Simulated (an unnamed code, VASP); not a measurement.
# Te (Tellurium) in two plane-wave programs, part 2 of 2

One calculation is typed for both programs; each brings its own data sets. How far apart do they land? Of the first pair: The structure shown is the end of the unnamed-code relaxation below.

VASP 6.6.1 and the unnamed code.

So far. Step 4 (Side by side): The largest component of a force difference here is 22 meV/Å. Our record labels this cell a metal in the unnamed code alone; each run is judged by its own test, so with a small gap or wide smearing the label says little about the levels.

## (6) VASP: single point, PBEsol, start cell, pair 2

Level of this step: PBEsol; plane waves and PAW (Te) (VASP).

The same cell, functional, mesh and smearing now go to VASP, with its own data sets.

Contents of INCAR:

```
SYSTEM = Te
PREC = Accurate
ENCUT = 400
EDIFF = 1E-06
NELM = 120
ISMEAR = 1
SIGMA = 0.2
LREAL = .FALSE.
ALGO = Normal
GGA = PS
NBANDS = 15
LORBIT = 11
LWAVE = .FALSE.
LCHARG = .FALSE.
ISIF = 2
LASPH = .TRUE.
GGA_COMPAT = .FALSE.
KPAR = 2
```

Contents of POSCAR:

```
Te
1.0
    4.2279190000      0.0000000000      0.0000000000
   -2.1139600000      3.6614860000      0.0000000000
    0.0000000000      0.0000000000      6.1487030000
Te
3
Direct
    0.3011869433      0.0000000000      0.3333333875
    0.0000000662      0.3011870044      0.6666666125
    0.6988132271      0.6988129956      0.0000000000
```

Contents of KPOINTS:

```
Automatic mesh
0
Gamma
12 12 8
0 0 0
```

Potentials, in the order of the species: Te (PBE family, release 64).

Command:

```
$ mpirun -np 2 vasp_std
```

Numbers of over 12 decimals in the logs are rounded to 6 here.

What it wrote:

```text
[banner, memory and clock lines left out]
running    2 mpi-ranks, on    1 nodes
[...]
[... a notice as in an earlier step ...]

 LDA part: xc-table for (Slater+PW92), standard interpolation
 POSCAR, INCAR and KPOINTS ok, starting setup
[...]
entering main loop
       N       E                     dE             d eps       ncg     rms          rms(c)
DAV:   1     0.615038177267E+02    0.61504E+02   -0.56202E+03  3930   0.779E+02
DAV:   2    -0.667580069545E+01   -0.68180E+02   -0.64994E+02  5267   0.130E+02
DAV:   3    -0.104838890650E+02   -0.38081E+01   -0.37780E+01  4644   0.346E+01
DAV:   4    -0.105488770171E+02   -0.64988E-01   -0.64977E-01  5949   0.537E+00
[...]
DAV:   9    -0.105378900492E+02   -0.72439E-05   -0.80427E-05  5513   0.579E-02    0.443E-02
DAV:  10    -0.105378881351E+02    0.19142E-05   -0.42217E-06  4912   0.127E-02    0.471E-03
DAV:  11    -0.105378879479E+02    0.18716E-06   -0.22700E-07  3092   0.302E-03
   1 F= -.10537888E+02 E0= -.10540135E+02  d E =0.674237E-02
```

OUTCAR, selected parts (step 6):

```text
  Total       -0.3095263     -0.3095265     -1.5702694      0.0000000      0.0000000      0.0000000
  in kB       -5.2100349     -5.2100370    -26.4312186      0.0000007      0.0000000      0.0000000
  external PRESSURE =     -12.2837635 kB  Pullay stress =       0.0000000 kB

 POSITION                                       TOTAL-FORCE (eV/Angst)
 -----------------------------------------------------------------------------------
      1.27339      0.00000      2.04957        -0.204911      0.000000      0.000000
     -0.63670      1.10279      4.09914         0.102456     -0.177458     -0.000000
      1.47726      2.55869      0.00000         0.102456      0.177458     -0.000000
 -----------------------------------------------------------------------------------
    total drift:                                0.000196     -0.000215     -0.000029

  FREE ENERGIE OF THE ION-ELECTRON SYSTEM (eV)
  ---------------------------------------------------
  free  energy   TOTEN  =       -10.5378879479 eV

  energy  without entropy=      -10.5446303150  energy(sigma->0) =      -10.54013540

[... 1 part as in an earlier step ...]

[... 2 further parts left out ...]
[key lines of the parts left out:]
E-fermi :   6.5350
```

The run ends at a pressure of -1.23 GPa, with forces up to 0.20 eV/Å.

## (7) Differences

What differs besides the data sets and the points named for the pairs above, as far as they apply: the data sets hold 48 valence electrons in the unnamed code (on its PAW soft_1 files) and 18 in VASP; the cutoff is 420 eV in the unnamed code and 400 eV in VASP. Total energies have different zeros and are not compared.

Forces (eV/Å; atoms numbered as in POSCAR):

| atom | unnamed code x, y, z | VASP x, y, z |
| --- | --- | --- |
| Te1 | -0.212, 0.000, 0.000 | -0.205, 0.000, 0.000 |
| Te2 | 0.106, -0.184, 0.000 | 0.102, -0.177, 0.000 |
| Te3 | 0.106, 0.184, 0.000 | 0.102, 0.177, 0.000 |

The forces differ by 4.2 meV/Å r.m.s., which is 3.5 % of the r.m.s. force of 0.118 eV/Å (both taken over all components).

## (8) the unnamed code: relaxation, PBEsol

This run makes the geometry at which the two programs are then compared.

The structure compared here is the end of the unnamed-code relaxation.

This is the run of step 5 again, met here at its other cell.

## (9) VASP: single point, PBEsol, cell relaxed in part, pair 3

The same cell, functional, mesh and smearing now go to VASP, with its own data sets.

INCAR: that of step 6 with these lines changed.

```diff
@@ -2,3 +2,3 @@
 PREC = Accurate
-ENCUT = 400
+ENCUT = 500
 EDIFF = 1E-06
```

Contents of POSCAR:

```
Te
1.0
    4.2949809400      0.0000000000      0.0000000000
   -2.1474904700      3.7195626028      0.0000000000
    0.0000000000      0.0000000000      5.9581909061
Te
3
Direct
    0.2856194707      0.0000000000      0.3333333333
    0.0000000000      0.2856194707      0.6666666667
    0.7143805293      0.7143805293      0.0000000000
```

KPOINTS is that of step 6.

Command:

```
$ mpirun -np 2 vasp_std
```

What it wrote:

```text
[... set-up lines as in an earlier step ...]
 entering main loop
       N       E                     dE             d eps       ncg     rms          rms(c)
DAV:   1     0.706652968304E+02    0.70665E+02   -0.64294E+03  3930   0.936E+02
DAV:   2    -0.605992649962E+01   -0.76725E+02   -0.73090E+02  5351   0.140E+02
DAV:   3    -0.105249199291E+02   -0.44650E+01   -0.44381E+01  4595   0.382E+01
DAV:   4    -0.106007769081E+02   -0.75857E-01   -0.75836E-01  5712   0.585E+00
[...]
DAV:  10    -0.105797461803E+02   -0.76639E-06   -0.10776E-05  5001   0.212E-02    0.939E-03
DAV:  11    -0.105797447304E+02    0.14499E-05   -0.36724E-06  4777   0.113E-02    0.359E-03
DAV:  12    -0.105797448321E+02   -0.10172E-06   -0.30320E-07  2784   0.345E-03
   1 F= -.10579745E+02 E0= -.10580778E+02  d E =0.310014E-02
```

Parts of OUTCAR (step 9):

```text
  Total        0.2318908      0.2318908      0.2482582      0.0000000      0.0000000      0.0000000
  in kB        3.9032517      3.9032517      4.1787530      0.0000000      0.0000000      0.0000000
  external PRESSURE =       3.9950855 kB  Pullay stress =       0.0000000 kB

 POSITION                                       TOTAL-FORCE (eV/Angst)
 -----------------------------------------------------------------------------------
      1.22673      0.00000      1.98606         0.017991      0.000000      0.000000
     -0.61337      1.06238      3.97213        -0.008996      0.015581      0.000000
      1.53413      2.65718      0.00000        -0.008996     -0.015581      0.000000
 -----------------------------------------------------------------------------------
    total drift:                               -0.000000     -0.000000      0.000000

  FREE ENERGIE OF THE ION-ELECTRON SYSTEM (eV)
  ---------------------------------------------------
  free  energy   TOTEN  =       -10.5797448321 eV

  energy  without entropy=      -10.5828449740  energy(sigma->0) =      -10.58077821

[... 1 part as in an earlier step ...]

[... 2 further parts left out ...]
[key lines of the parts left out:]
E-fermi :   6.6291
```

The run ends at a pressure of 0.40 GPa, with forces up to 0.018 eV/Å.

## (10) Comparison

What differs besides the data sets and the points named for the pairs above, as far as they apply: the data sets hold 48 valence electrons in the unnamed code (on its PAW soft_1 files) and 18 in VASP. Total energies have different zeros and are not compared.

The two programs side by side:

| quantity | unnamed code | VASP | difference |
| --- | --- | --- | --- |
| pressure (GPa) | 0.34 | 0.40 | -0.06 |

The largest component of a force difference here is 18 meV/Å.

## (11) Outcome

```
r.m.s. force difference (single point, PBEsol, cell relaxed in part, pair 1) : 13 meV/Å
r.m.s. force difference (single point, PBEsol, start cell, pair 2)           : 4.2 meV/Å
difference in pressure (single point, PBEsol, cell relaxed in part, pair 3)  : -0.056 GPa
r.m.s. force difference (single point, PBEsol, cell relaxed in part, pair 3) : 10 meV/Å
```

**Reading.** The r.m.s. force difference is 13 meV/Å (single point, PBEsol, cell relaxed in part, pair 1), beyond the 12 meV/Å picked in this series as the mark of a large difference. The data sets hold unlike numbers of valence electrons (48 in the unnamed code and 18 in VASP), so part of the differences may come from the potentials. What causes the difference of the single point, PBEsol, cell relaxed in part, pair 1 pair stays open here. 1 further pair of this series is not shown here. Such differences can come from data sets, numerical settings and the points named under the comparisons, not from the functional's error against experiment.

[Lines on the potential files, build, host, timing and source positions are cut from VASP's logs without a mark.]

[Logs are printed without paths, hosts, clocks, repeated set-up lines and the standing remarks that a program may print on its own settings, such as how far it seeks lower states.]

[Hosts, paths, dates, database ids (printed as entryN), source tags and the programs' standing remarks are cut or masked in the printed files.]

[VASP runs that did not converge can be left out without a line of their own.]
